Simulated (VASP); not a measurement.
# CeO2 (pbesol) (Fm-3m) in VASP: further runs

Runs on CeO2 (pbesol). Level: PBEsol. Tasks: single point.

Everything below comes from runs of VASP 6.6.1. Logs are shortened: lines on timing, memory, paths and dates and some standing lists are left out, and cuts for length are marked.

## 1. Starting point

Symmetry: Fm-3m, No. 225, cubic system. The conventional cell has a = 5.288 Å, b = 5.288 Å, c = 5.288 Å, α = 90.00°, β = 90.00°, γ = 90.00°. Ce (site symmetry m-3m) has 8 O at 2.29 Å as nearest neighbours. O (site symmetry -43m) is surrounded by 4 Ce at 2.29 Å.

## 2. Single point, PBEsol

The input, INCAR:

```
PREC = Accurate
ENCUT = 520
EDIFF = 1E-6
ISMEAR = 0
SIGMA = 0.02
LREAL = False
LASPH = True
NELM = 60
ALGO = Normal
ISIF = 2
LWAVE = False
LCHARG = True
GGA = PS
LELF = True
LVHAR = True
NBANDS = 19
```

The input, KPOINTS:

```
Automatic mesh
0
Gamma
  10 10 10
```

The input, POSCAR:

```
CeO2
1.0
    0.0000000000      2.6439209539      2.6439209539
    2.6439209539      0.0000000000      2.6439209539
    2.6439209539      2.6439209539      0.0000000000
Ce O
1 2
Direct
    0.0000000000      0.0000000000      0.0000000000
    0.2500000000      0.2500000000      0.2500000000
    0.7500000000      0.7500000000      0.7500000000
```

Potentials or basis: VASP PAW PBE potentials, release 64 (Ce, O).

Started as:

```bash
$ cat potpaw_PBE.64/Ce/POTCAR potpaw_PBE.64/O/POTCAR > POTCAR
$ mpirun -np 1 vasp_std > vasp.out
```

OUTCAR:

```text
PREC = Accurate
   ENCUT = 520
   EDIFF = 1E-6
   ISMEAR = 0
   LREAL = False
   LASPH = True
   NELM = 60
   ISIF = 2
   GGA = PS

 ion  position               nearest neighbor table
   1  0.000  0.000  0.000-   3 2.29   3 2.29   3 2.29   2 2.29   2 2.29   2 2.29   3 2.29   2 2.29

   2  0.250  0.250  0.250-   1 2.29   1 2.29   1 2.29   1 2.29
   3  0.750  0.750  0.750-   1 2.29   1 2.29   1 2.29   1 2.29

  LATTYP: Found a face centered cubic cell.
 ALAT       =     5.2878419078

  Lattice vectors:

 A1 = (   0.0000000000,   2.6439209539,   2.6439209539)
 A2 = (   2.6439209539,   0.0000000000,   2.6439209539)
 A3 = (   2.6439209539,   2.6439209539,   0.0000000000)

Analysis of symmetry for initial positions (statically):
=====================================================================
 Subroutine PRICEL returns:
 Original cell was already a primitive cell.

 Routine SETGRP: Setting up the symmetry group for a
 face centered cubic supercell.

 Subroutine GETGRP returns: Found 48 space group operations
 (whereof 48 operations were pure point group operations)
 out of a pool of 48 trial point group operations.

The static configuration has the point symmetry O_h .

Analysis of symmetry for dynamics (positions and initial velocities):
=====================================================================
 Subroutine PRICEL returns:
 Original cell was already a primitive cell.

 Routine SETGRP: Setting up the symmetry group for a
 face centered cubic supercell.

 Subroutine GETGRP returns: Found 48 space group operations
 (whereof 48 operations were pure point group operations)
 out of a pool of 48 trial point group operations.

The dynamic configuration has the point symmetry O_h .

 Subroutine INISYM returns: Found 48 space group operations
 (whereof 48 operations are pure point group operations),
 and found     1 'primitive' translations

----------------------------------------------------------------------------------------

                                     Primitive cell

  volume of cell :      36.9637

  direct lattice vectors                    reciprocal lattice vectors
     0.000000000  2.643920954  2.643920954    -0.189113067  0.189113067  0.189113067
     2.643920954  0.000000000  2.643920954     0.189113067 -0.189113067  0.189113067
     2.643920954  2.643920954  0.000000000     0.189113067  0.189113067 -0.189113067

  length of vectors
     3.739068871  3.739068871  3.739068871     0.327553440  0.327553440  0.327553440

  position of ions in fractional coordinates (direct lattice)
     0.000000000  0.000000000  0.000000000
     0.250000000  0.250000000  0.250000000
     0.750000000  0.750000000  0.750000000

  ion indices of the primitive-cell ions
   primitive index   ion index
                 1           1
                 2           2
                 3           3

----------------------------------------------------------------------------------------

 KPOINTS: Automatic mesh

Automatic generation of k-mesh.
 Grid dimensions read from file:
 generate k-points for:   10   10   10

 Generating k-lattice:

  Cartesian coordinates                     Fractional coordinates (reciprocal lattice)
    -0.018911307  0.018911307  0.018911307     0.100000000  0.000000000  0.000000000
     0.018911307 -0.018911307  0.018911307     0.000000000  0.100000000  0.000000000
     0.018911307  0.018911307 -0.018911307     0.000000000  0.000000000  0.100000000

  Length of vectors
     0.032755344  0.032755344  0.032755344

  Shift w.r.t. Gamma in fractional coordinates (k-lattice)
     0.000000000  0.000000000  0.000000000

 Subroutine IBZKPT returns following result:
 ===========================================

 Found     47 irreducible k-points:

 Following reciprocal coordinates:
            Coordinates               Weight
  0.000000  0.000000  0.000000      1.000000
  0.100000  0.000000  0.000000      8.000000
  0.200000  0.000000  0.000000      8.000000
  0.300000  0.000000  0.000000      8.000000
  0.400000  0.000000  0.000000      8.000000
  0.500000  0.000000  0.000000      4.000000
[... 16 lines left out ...]
  0.300000  0.300000  0.000000      6.000000
  0.400000  0.300000  0.000000     24.000000
 [... further k-points ...]
   k-points           NKPTS =     47   k-points in BZ     NKDIM =     47   number of bands    NBANDS=     19
   number of dos      NEDOS =    301   number of ions     NIONS =      3
   total plane-waves  NPLWV =  21952
   dimension x,y,z NGX =    28 NGY =   28 NGZ =   28
   dimension x,y,z NGXF=    56 NGYF=   56 NGZF=   56
   ions per type =               1   2
   NGX,Y,Z   is equivalent  to a cutoff of  12.45, 12.45, 12.45 a.u.
   NGXF,Y,Z  is equivalent  to a cutoff of  24.90, 24.90, 24.90 a.u.
 SYSTEM =  unknown system
   PREC   = accura    normal or accurate (medium, high low for compatibility)
   ISTART =      0    job   : 0-new  1-cont  2-samecut
   ICHARG =      2    charge: 1-file 2-atom 10-const
   ISPIN  =      1    spin polarized calculation?
   LNONCOLLINEAR =      F non collinear calculations
   LSORBIT =      F    spin-orbit coupling
   LASPH  =      T    aspherical Exc in radial PAW
   ENCUT  =  520.0 eV  38.22 Ry    6.18 a.u.   6.95  6.95  6.95*2*pi/ulx,y,z
   NELM   =     60;   NELMIN=  2; NELMDL= -5     # of ELM steps
   EDIFF  = 0.1E-05   stopping-criterion for ELM
   LREAL  =      F    real-space projection
   EDIFFG = 0.1E-04   stopping-criterion for IOM
   NSW    =      0    number of steps for IOM
   IBRION =     -1    ionic relax: 0-MD 1-quasi-New 2-CG
   NFREE  =      0    steps in history (QN), initial steepest desc. (CG)
   ISIF   =      2    stress and relaxation
   ISYM   =      2    0-nonsym 1-usesym 2-fastsym
   POTIM  = 0.5000    time-step for ionic-motion
   TEBEG  =    0.0;   TEEND  =   0.0 temperature during run
   PSTRESS=    0.0 pullay stress
   NELECT =      24.0000    total number of electrons
   NUPDOWN=      -1.0000    fix difference up-down
   EMIN   =  10.00;   EMAX   =-10.00  energy-range for DOS
   EFERMI =   0.00;   METHOD = LEGACY
   ISMEAR =     0;   SIGMA  =   0.02  broadening in eV -4-tet -1-fermi 0-gaus
   EFERMI_NEDOS =   21; number of points for ismear=-14 and -15
   IALGO  =     38    algorithm
   IMIX   =      4    mixing-type and parameters
     AMIX     =   0.40;   BMIX     =  1.00
     AMIX_MAG =   1.60;   BMIX_MAG =  1.00
  volume/ion in A,a.u.               =      12.32        83.15
  Fermi-wavevector in a.u.,A,eV,Ry     =   1.417599  2.678874 27.342096  2.009587
  Thomas-Fermi vector in A             =   2.538812
   LORBIT       =      0    0 simple, 1 ext, 2 COOP (PROOUT), +10 PAW based schemes
   GGA     = PS    functional components
   LHFCALC =     F    Hartree Fock is set to
   AEXX    =    0.0000 exact exchange contribution
   IVDW    =     0    specifies the selected vdW correction
   LEPSILON=     F    determine dielectric tensor
   LRPA    =     F    only Hartree local field effects (RPA)
 non-spin polarized calculation
 Gauss-broadening in eV      SIGMA  =   0.02
  energy-cutoff  :      520.00
  volume of cell :       36.96
 maximum number of plane-waves:      1010
   NGX = 13   NGY = 13   NGZ = 13

 number of electron      24.0000013 magnetization

 Free energy of the ion-electron system (eV)
  ---------------------------------------------------
  ext. energy  EPLUGINS =         0.00000000
  ---------------------------------------------------
  free energy    TOTEN  =       -27.44508340 eV

  energy without entropy =      -27.44508340  energy(sigma->0) =      -27.44508340

 E-fermi :   6.1263     XC(G=0): -11.9733

 val. band max:        5.9612414763   @ k =  -0.3000   0.3000   0.0000
 cond. band min:       8.1286938390   @ k =   0.5000   0.0000   0.0000
 fundamental gap:      2.1674523627
 Fermi energy:         6.1262789238

 k-point     1 :       0.0000    0.0000    0.0000
  band No.  band energies     occupation
      1     -26.3542      2.00000
      2     -10.4423      2.00000
      3      -9.5005      2.00000
      4      -8.3993      2.00000
      5      -8.3993      2.00000
      6      -8.3993      2.00000
[... 11 lines left out ...]
     18       9.2782      0.00000
     19       9.2782      0.00000

 k-point     2 :       0.1000    0.0000    0.0000
  band No.  band energies     occupation
      1     -26.3268      2.00000
      2     -10.8608      2.00000
      3      -9.5924      2.00000
      4      -8.4322      2.00000
      5      -8.4322      2.00000
      6      -7.9866      2.00000
[... 11 lines left out ...]
     18       9.2028      0.00000
     19       9.2028      0.00000

 k-point     3 :       0.2000    0.0000    0.0000
  band No.  band energies     occupation
      1     -26.2540      2.00000
      2     -11.6133      2.00000
      3      -9.8468      2.00000
      4      -8.5160      2.00000
      5      -8.5160      2.00000
      6      -7.2043      2.00000
[... 11 lines left out ...]
     18       9.0885      0.00000
     19       9.0885      0.00000

 k-point     4 :       0.3000    0.0000    0.0000
  band No.  band energies     occupation
      1     -26.1610      2.00000
      2     -12.3042      2.00000
      3     -10.1305      2.00000
      4      -8.6154      2.00000
      5      -8.6154      2.00000
      6      -6.4539      2.00000
[... 407 lines left out ...]
     18       8.8499      0.00000
     19       9.0843      0.00000

 k-point    23 :       0.3000    0.3000    0.0000
  band No.  band energies     occupation
      1     -26.0963      2.00000
      2     -12.6143      2.00000
      3     -10.1211      2.00000
      4      -8.9425      2.00000
      5      -8.9425      2.00000
      6      -5.8163      2.00000
[... 11 lines left out ...]
     18       8.9188      0.00000
     19       9.1007      0.00000

 k-point    24 :       0.4000    0.3000    0.0000
  band No.  band energies     occupation
      1     -26.0345      2.00000
      2     -12.8675      2.00000
      3     -10.6158      2.00000
      4      -9.0280      2.00000
      5      -8.6366      2.00000
      6      -5.5294      2.00000
[... 11 lines left out ...]
     18       8.8946      0.00000
     19       9.2364      0.00000

 [... further k-points ...]

------------------------ aborting loop because EDIFF is reached ----------------------------------------

  FORCE on cell =-STRESS in cart. coord.  units (eV):
  Direction    XX          YY          ZZ          XY          YZ          ZX
  --------------------------------------------------------------------------------------
  -------------------------------------------------------------------------------------
  Total        3.1448545      3.1448545      3.1448545     -0.0000000      0.0000000     -0.0000000
  in kB      136.3125177    136.3125177    136.3125177     -0.0000000      0.0000000     -0.0000000
  external PRESSURE =     136.3125177 kB  Pullay stress =       0.0000000 kB

 VOLUME and BASIS-vectors are now :
 -----------------------------------------------------------------------------
  energy-cutoff  :      520.00
  volume of cell :       36.96
      direct lattice vectors                 reciprocal lattice vectors
     0.000000000  2.643920954  2.643920954    -0.189113067  0.189113067  0.189113067
     2.643920954  0.000000000  2.643920954     0.189113067 -0.189113067  0.189113067
     2.643920954  2.643920954  0.000000000     0.189113067  0.189113067 -0.189113067

 POSITION                                       TOTAL-FORCE (eV/Angst)
 -----------------------------------------------------------------------------------
      0.00000      0.00000      0.00000         0.000000      0.000000     -0.000000
      1.32196      1.32196      1.32196         0.000000      0.000000     -0.000000
      3.96588      3.96588      3.96588        -0.000000     -0.000000      0.000000
 -----------------------------------------------------------------------------------
    total drift:                                0.000000      0.000000      0.000000

  FREE ENERGIE OF THE ION-ELECTRON SYSTEM (eV)
  ---------------------------------------------------
  free  energy   TOTEN  =       -27.4450833956 eV

  energy  without entropy=      -27.4450833956  energy(sigma->0) =      -27.44508340
```

Run time: 82 s. Hardware: 1 thread of AMD EPYC 7R43 (Zen 3), shared host; peak memory 0.16 GiB.

What came out:

| Property | Result |
| --- | --- |
| Free energy | -27.4451 eV |
| Pressure | 13.6 GPa |
| Band gap on the k mesh | 2.17 eV, indirect (least direct gap 2.25 eV) |

Caveat: the PAW data sets were made with another functional, which shifts forces and pressure a little; spin-orbit coupling is left out, which moves the levels of the heavy elements; without U or exact exchange the f levels are misplaced, which can shift volumes. Expect the measured gap to be larger: semilocal functionals such as PBEsol lack the derivative discontinuity.

## 3. Single point, PBEsol

This run uses another cell than the first one, of 12.71 Å³/atom, 1.032 times its volume.

The input, INCAR:

```
  PREC = Accurate
  ENCUT = 520
  EDIFF = 1E-6
  ISMEAR = 0
  SIGMA = 0.02
  LREAL = False
  LASPH = True
  NELM = 80
  ALGO = Normal
  ISIF = 2
  LWAVE = False
  LCHARG = False
  GGA = PS
  NBANDS = 19
```

KPOINTS is that of step 2.

The input, POSCAR:

```
CeO2
1.0
    0.0000000000      2.6717537461      2.6717537461
    2.6717537461      0.0000000000      2.6717537461
    2.6717537461      2.6717537461      0.0000000000
Ce O
1 2
Direct
    0.0000000000      0.0000000000      0.0000000000
    0.2500000000      0.2500000000      0.2500000000
    0.7500000000      0.7500000000      0.7500000000
```

Potentials or basis: VASP PAW PBE potentials, release 64 (Ce, O).

Started as:

```bash
$ cat potpaw_PBE.64/Ce/POTCAR potpaw_PBE.64/O/POTCAR > POTCAR
$ mpirun -np 1 vasp_std > vasp.out
```

Wall time 64 s (1 thread of AMD EPYC 7R43 (Zen 3), shared host); peak memory 0.15 GiB.

It converged, with:

```
Free energy            : -27.5199 eV
Pressure               : 6.2 GPa
Band gap on the k mesh : 2.08 eV, indirect (least direct gap 2.16 eV)
```

Levels at points of the mesh, in eV from the valence-band top:
```
           k point  band 8  band 9  band 10  band 11  band 12  band 13  band 14  band 15  band 16  band 17
(0.00, 0.00, 0.00)   -4.15   -4.15    -0.68    -0.68    -0.68     2.44     2.44     2.44     2.75     3.16
(0.50, 0.00, 0.00)   -3.23   -1.30    -1.27    -0.83    -0.83     2.08     2.29     2.29     2.45     3.00
(0.50, 0.50, 0.00)   -1.18   -1.18    -0.89    -0.89    -0.69     2.11     2.25     2.25     2.45     2.79
```

Caveat: the PAW data sets were made with another functional, which shifts forces and pressure a little; spin-orbit coupling is left out, which moves the levels of the heavy elements; without U or exact exchange the f levels are misplaced, which can shift volumes. A k mesh can miss the band edges.

(Continued in part 2 of 2.)
